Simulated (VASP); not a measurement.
# CuS (Fm-3m) in VASP: single point with r2SCAN

Aim: the single point of CuS with r2SCAN.

Everything below comes from runs of VASP 6.6.1. Logs are shortened: lines on timing, memory, paths and dates and some standing lists are left out, and cuts for length are marked.

### Step 1. The cell of the first run

It takes space group Fm-3m (No. 225, cubic). Conventional cell: a = 4.880 Å, b = 4.880 Å, c = 4.880 Å, α = 90.00°, β = 90.00°, γ = 90.00°. Within 3.2 Å of Cu (site symmetry m-3m) lie 6 S at 2.44 Å. Within 3.2 Å of S (site symmetry m-3m) lie 6 Cu at 2.44 Å.

### Step 2. Single point, r2SCAN

POSCAR

```
CuS
1.0
    3.4505440000      0.0000000000      0.0000000000
    1.7252720000      2.9882587609      0.0000000000
    1.7252720000      0.9960862536      2.8173573783
Cu S
1 1
Direct
    0.0000000000      0.0000000000      0.0000000000
    0.5000000000      0.5000000000      0.5000000000
```

INCAR.step1

```
PREC = Accurate
ENCUT = 520
ISMEAR = -1
SIGMA = 0.3
LREAL = False
LASPH = True
NELM = 100
NBANDS = 16
GGA = PE
ALGO = Normal
EDIFF = 1E-4
LWAVE = True
LCHARG = False
```

INCAR.step2

```
PREC = Accurate
ENCUT = 520
EDIFF = 1E-7
ISMEAR = -1
SIGMA = 0.3
LREAL = False
LASPH = True
NELM = 100
ALGO = Normal
ISIF = 2
LWAVE = False
LCHARG = False
METAGGA = R2SCAN
LMIXTAU = True
NBANDS = 16
ISTART = 1
```

KPOINTS

```
Automatic mesh
0
Gamma
  5 5 5
```

Potentials or basis: VASP PAW PBE potentials, release 64 (Cu, S).

On the command line:

```bash
cat potpaw_PBE.64/Cu/POTCAR potpaw_PBE.64/S/POTCAR > POTCAR
cp INCAR.step1 INCAR
mpirun -np 1 vasp_std > vasp.out
cp INCAR.step2 INCAR
mpirun -np 1 vasp_std > vasp.out
```

OUTCAR:

```text
PREC = Accurate
   ENCUT = 520
   EDIFF = 1E-7
   ISMEAR = -1
   LREAL = False
   LASPH = True
   NELM = 100
   ISIF = 2
   METAGGA = R2SCAN
   ISTART = 1

 ion  position               nearest neighbor table
   1  0.000  0.000  0.000-   2 2.44   2 2.44   2 2.44   2 2.44   2 2.44   2 2.44
   2  0.500  0.500  0.500-   1 2.44   1 2.44   1 2.44   1 2.44   1 2.44   1 2.44

  LATTYP: Found a face centered cubic cell.
 ALAT       =     4.8798061224

  Lattice vectors:

 A1 = (   3.4505440000,   0.0000000000,   0.0000000000)
 A2 = (   1.7252720000,   2.9882587609,   0.0000000000)
 A3 = (   1.7252720000,   0.9960862536,   2.8173573783)

Analysis of symmetry for initial positions (statically):
=====================================================================
 Subroutine PRICEL returns:
 Original cell was already a primitive cell.

 Routine SETGRP: Setting up the symmetry group for a
 face centered cubic supercell.

 Subroutine GETGRP returns: Found 48 space group operations
 (whereof 48 operations were pure point group operations)
 out of a pool of 48 trial point group operations.

The static configuration has the point symmetry O_h .

Analysis of symmetry for dynamics (positions and initial velocities):
=====================================================================
 Subroutine PRICEL returns:
 Original cell was already a primitive cell.

 Routine SETGRP: Setting up the symmetry group for a
 face centered cubic supercell.

 Subroutine GETGRP returns: Found 48 space group operations
 (whereof 48 operations were pure point group operations)
 out of a pool of 48 trial point group operations.

The dynamic configuration has the point symmetry O_h .

 Subroutine INISYM returns: Found 48 space group operations
 (whereof 48 operations are pure point group operations),
 and found     1 'primitive' translations

----------------------------------------------------------------------------------------

                                     Primitive cell

  volume of cell :      29.0501

  direct lattice vectors                    reciprocal lattice vectors
     3.450544000  0.000000000  0.000000000     0.289809375 -0.167321521 -0.118314182
     1.725272000  2.988258761  0.000000000     0.000000000  0.334643041 -0.118314182
     1.725272000  0.996086254  2.817357378     0.000000000  0.000000000  0.354942546

  length of vectors
     3.450544000  3.450544000  3.450544000     0.354942546  0.354942546  0.354942546

  position of ions in fractional coordinates (direct lattice)
     0.000000000  0.000000000  0.000000000
     0.500000000  0.500000000  0.500000000

  ion indices of the primitive-cell ions
   primitive index   ion index
                 1           1
                 2           2

----------------------------------------------------------------------------------------

 KPOINTS: Automatic mesh

Automatic generation of k-mesh.
 Grid dimensions read from file:
 generate k-points for:    5    5    5

 Generating k-lattice:

  Cartesian coordinates                     Fractional coordinates (reciprocal lattice)
     0.057961875 -0.033464304 -0.023662836     0.200000000  0.000000000  0.000000000
     0.000000000  0.066928608 -0.023662836     0.000000000  0.200000000 -0.000000000
     0.000000000  0.000000000  0.070988509     0.000000000  0.000000000  0.200000000

  Length of vectors
     0.070988509  0.070988509  0.070988509

  Shift w.r.t. Gamma in fractional coordinates (k-lattice)
     0.000000000  0.000000000  0.000000000

 Subroutine IBZKPT returns following result:
 ===========================================

 Found     10 irreducible k-points:

 Following reciprocal coordinates:
            Coordinates               Weight
  0.000000  0.000000  0.000000      1.000000
  0.200000  0.000000  0.000000      8.000000
  0.400000 -0.000000  0.000000      8.000000
  0.200000  0.200000  0.000000      6.000000
  0.400000  0.200000  0.000000     24.000000
 -0.400000  0.200000  0.000000     24.000000
 -0.200000  0.200000  0.000000     12.000000
  0.400000  0.400000 -0.000000      6.000000
 -0.400000  0.400000  0.000000     12.000000
 -0.400000  0.400000  0.200000     24.000000
   k-points           NKPTS =     10   k-points in BZ     NKDIM =     10   number of bands    NBANDS=     16
   number of dos      NEDOS =    301   number of ions     NIONS =      2
   total plane-waves  NPLWV =  21952
   dimension x,y,z NGX =    28 NGY =   28 NGZ =   28
   dimension x,y,z NGXF=    56 NGYF=   56 NGZF=   56
   ions per type =               1   1
   NGX,Y,Z   is equivalent  to a cutoff of  13.49, 13.49, 13.49 a.u.
   NGXF,Y,Z  is equivalent  to a cutoff of  26.98, 26.98, 26.98 a.u.
 SYSTEM =  unknown system
   PREC   = accura    normal or accurate (medium, high low for compatibility)
   ISTART =      1    job   : 0-new  1-cont  2-samecut
   ICHARG =      0    charge: 1-file 2-atom 10-const
   ISPIN  =      1    spin polarized calculation?
   LNONCOLLINEAR =      F non collinear calculations
   LSORBIT =      F    spin-orbit coupling
   LASPH  =      T    aspherical Exc in radial PAW
   ENCUT  =  520.0 eV  38.22 Ry    6.18 a.u.   6.42  6.42  6.42*2*pi/ulx,y,z
   NELM   =    100;   NELMIN=  2; NELMDL=  0     # of ELM steps
   EDIFF  = 0.1E-06   stopping-criterion for ELM
   LREAL  =      F    real-space projection
   EDIFFG = 0.1E-05   stopping-criterion for IOM
   NSW    =      0    number of steps for IOM
   IBRION =     -1    ionic relax: 0-MD 1-quasi-New 2-CG
   NFREE  =      0    steps in history (QN), initial steepest desc. (CG)
   ISIF   =      2    stress and relaxation
   ISYM   =      2    0-nonsym 1-usesym 2-fastsym
   POTIM  = 0.5000    time-step for ionic-motion
   TEBEG  =    0.0;   TEEND  =   0.0 temperature during run
   PSTRESS=    0.0 pullay stress
   NELECT =      17.0000    total number of electrons
   NUPDOWN=      -1.0000    fix difference up-down
   EMIN   =  10.00;   EMAX   =-10.00  energy-range for DOS
   EFERMI =   0.00;   METHOD = LEGACY
   ISMEAR =    -1;   SIGMA  =   0.30  broadening in eV -4-tet -1-fermi 0-gaus
   EFERMI_NEDOS =   21; number of points for ismear=-14 and -15
   IALGO  =     38    algorithm
   IMIX   =      4    mixing-type and parameters
     AMIX     =   0.40;   BMIX     =  1.00
     AMIX_MAG =   1.60;   BMIX_MAG =  1.00
  volume/ion in A,a.u.               =      14.53        98.02
  Fermi-wavevector in a.u.,A,eV,Ry     =   1.369331  2.587661 25.511856  1.875068
  Thomas-Fermi vector in A             =   2.495216
   LORBIT       =      0    0 simple, 1 ext, 2 COOP (PROOUT), +10 PAW based schemes
   METAGGA = R2SCAN    functional components
   LHFCALC =     F    Hartree Fock is set to
   AEXX    =    0.0000 exact exchange contribution
   IVDW    =     0    specifies the selected vdW correction
   LEPSILON=     F    determine dielectric tensor
   LRPA    =     F    only Hartree local field effects (RPA)
 non-spin polarized calculation
  energy-cutoff  :      520.00
  volume of cell :       29.05
 maximum number of plane-waves:       797
 NGX is ok and might be reduce to    28
   NGX = 13   NGY = 13   NGZ = 13

 number of electron      16.9999985 magnetization

 Free energy of the ion-electron system (eV)
  ---------------------------------------------------
  ext. energy  EPLUGINS =         0.00000000
  ---------------------------------------------------
  free energy    TOTEN  =       -19.36580239 eV

  energy without entropy =      -19.07556757  energy(sigma->0) =      -19.22068498

 E-fermi :   6.6985     XC(G=0): -12.0552

 val. band max:        6.5925072275   @ k =   0.2000   0.0000   0.0000
 cond. band min:       7.0528839146   @ k =  -0.4000   0.2000   0.0000
 fundamental gap:      0.4603766871
 Fermi energy:         6.6984834464

 k-point     1 :       0.0000    0.0000    0.0000
  band No.  band energies     occupation
      1      -8.7170      2.00000
      2       3.6848      1.99991
      3       3.6849      1.99991
      4       3.6849      1.99991
      5       3.7127      1.99990
      6       3.7127      1.99990
[... 8 lines left out ...]
     15      20.4010      0.00000
     16      20.5556      0.00000

 k-point     2 :       0.2000    0.0000    0.0000
  band No.  band energies     occupation
      1      -8.1991      2.00000
      2       2.5889      2.00000
      3       3.0317      1.99999
      4       3.0318      1.99999
      5       3.8276      1.99986
      6       3.8276      1.99986
[... 8 lines left out ...]
     15      18.6280      0.00000
     16      20.5808      0.00000

 k-point     3 :       0.4000   -0.0000    0.0000
  band No.  band energies     occupation
      1      -7.0605      2.00000
      2      -0.1129      2.00000
      3       2.3429      2.00000
      4       2.3430      2.00000
      5       4.0651      1.99969
      6       4.0651      1.99969
[... 8 lines left out ...]
     15      21.0698      0.00000
     16      21.3319      0.00000

 k-point     4 :       0.2000    0.2000    0.0000
  band No.  band energies     occupation
      1      -8.0447      2.00000
      2       2.0786      2.00000
      3       3.4908      1.99995
      4       3.4908      1.99995
      5       3.5365      1.99995
      6       3.7847      1.99988
[... 8 lines left out ...]
     15      21.0437      0.00000
     16      23.9146      0.00000

 k-point     5 :       0.4000    0.2000    0.0000
  band No.  band energies     occupation
      1      -7.1341      2.00000
      2       0.7732      2.00000
      3       2.3868      2.00000
      4       2.7822      2.00000
      5       3.8326      1.99986
      6       4.0845      1.99967
[... 8 lines left out ...]
     15      22.2351      0.00000
     16      23.8447      0.00000

 k-point     6 :      -0.4000    0.2000    0.0000
  band No.  band energies     occupation
      1      -6.6351      2.00000
      2      -0.0027      2.00000
      3       1.9466      2.00000
      4       2.3252      2.00000
      5       4.0918      1.99966
      6       4.0970      1.99966
[... 8 lines left out ...]
     15      21.7718      0.00000
     16      24.0450      0.00000

 k-point     7 :      -0.2000    0.2000    0.0000
  band No.  band energies     occupation
      1      -7.4685      2.00000
      2       1.2055      2.00000
      3       2.4876      2.00000
      4       2.6316      2.00000
      5       3.9022      1.99982
      6       4.0567      1.99970
[... 8 lines left out ...]
     15      22.5734      0.00000
     16      23.6926      0.00000

 k-point     8 :       0.4000    0.4000   -0.0000
  band No.  band energies     occupation
      1      -6.7435      2.00000
      2       0.7159      2.00000
      3       3.2915      1.99998
      4       3.5312      1.99995
      5       3.5312      1.99995
      6       3.9013      1.99982
[... 8 lines left out ...]
     15      22.6356      0.00000
     16      25.3497      0.00000

 k-point     9 :      -0.4000    0.4000    0.0000
  band No.  band energies     occupation
      1      -6.4201      2.00000
      2       0.9157      2.00000
      3       1.7448      2.00000
      4       2.7823      2.00000
      5       3.8673      1.99984
      6       4.1762      1.99955
[... 8 lines left out ...]
     15      22.2932      0.00000
     16      25.9541      0.00000

 k-point    10 :      -0.4000    0.4000    0.2000
  band No.  band energies     occupation
      1      -6.5153      2.00000
      2       0.7687      2.00000
      3       1.9472      2.00000
      4       2.2220      2.00000
      5       4.0727      1.99968
      6       4.1882      1.99954
[... 8 lines left out ...]
     15      23.3247      0.00000
     16      25.7324      0.00000

------------------------ aborting loop because EDIFF is reached ----------------------------------------

  FORCE on cell =-STRESS in cart. coord.  units (eV):
  Direction    XX          YY          ZZ          XY          YZ          ZX
  --------------------------------------------------------------------------------------
  -------------------------------------------------------------------------------------
  Total       -0.0758439     -0.0758439     -0.0758439      0.0000000      0.0000000      0.0000000
  in kB       -4.1829597     -4.1829597     -4.1829597      0.0000000      0.0000000      0.0000000
  external PRESSURE =      -4.1829597 kB  Pullay stress =       0.0000000 kB

 VOLUME and BASIS-vectors are now :
 -----------------------------------------------------------------------------
  energy-cutoff  :      520.00
  volume of cell :       29.05
      direct lattice vectors                 reciprocal lattice vectors
     3.450544000  0.000000000  0.000000000     0.289809375 -0.167321521 -0.118314182
     1.725272000  2.988258761  0.000000000     0.000000000  0.334643041 -0.118314182
     1.725272000  0.996086254  2.817357378     0.000000000  0.000000000  0.354942546

 POSITION                                       TOTAL-FORCE (eV/Angst)
 -----------------------------------------------------------------------------------
      0.00000      0.00000      0.00000        -0.000000      0.000000      0.000000
      3.45054      1.99217      1.40868         0.000000     -0.000000      0.000000
 -----------------------------------------------------------------------------------
    total drift:                                0.000000     -0.000000      0.000000

  FREE ENERGIE OF THE ION-ELECTRON SYSTEM (eV)
  ---------------------------------------------------
  free  energy   TOTEN  =       -19.3658023879 eV

  energy  without entropy=      -19.0755675709  energy(sigma->0) =      -19.22068498
```

Run time: 56 s. Hardware: 1 thread of AMD EPYC 7R43 (Zen 3), shared host; peak memory 0.13 GiB.

What came out:

```
Free energy : -19.3658 eV
Pressure    : -0.4 GPa
```

Levels at points of the mesh, in eV from the Fermi level:
```tsv
k point	band 6	band 7	band 8	band 9	band 10	band 11	band 12	band 13
(0.00, 0.00, 0.00)	-2.99	-0.91	-0.91	-0.91	4.51	10.19	10.19	10.19
```

Caveat: the k points lie up to 0.45 Å⁻¹ apart; the PAW data sets were made with another functional, which shifts forces and pressure a little.
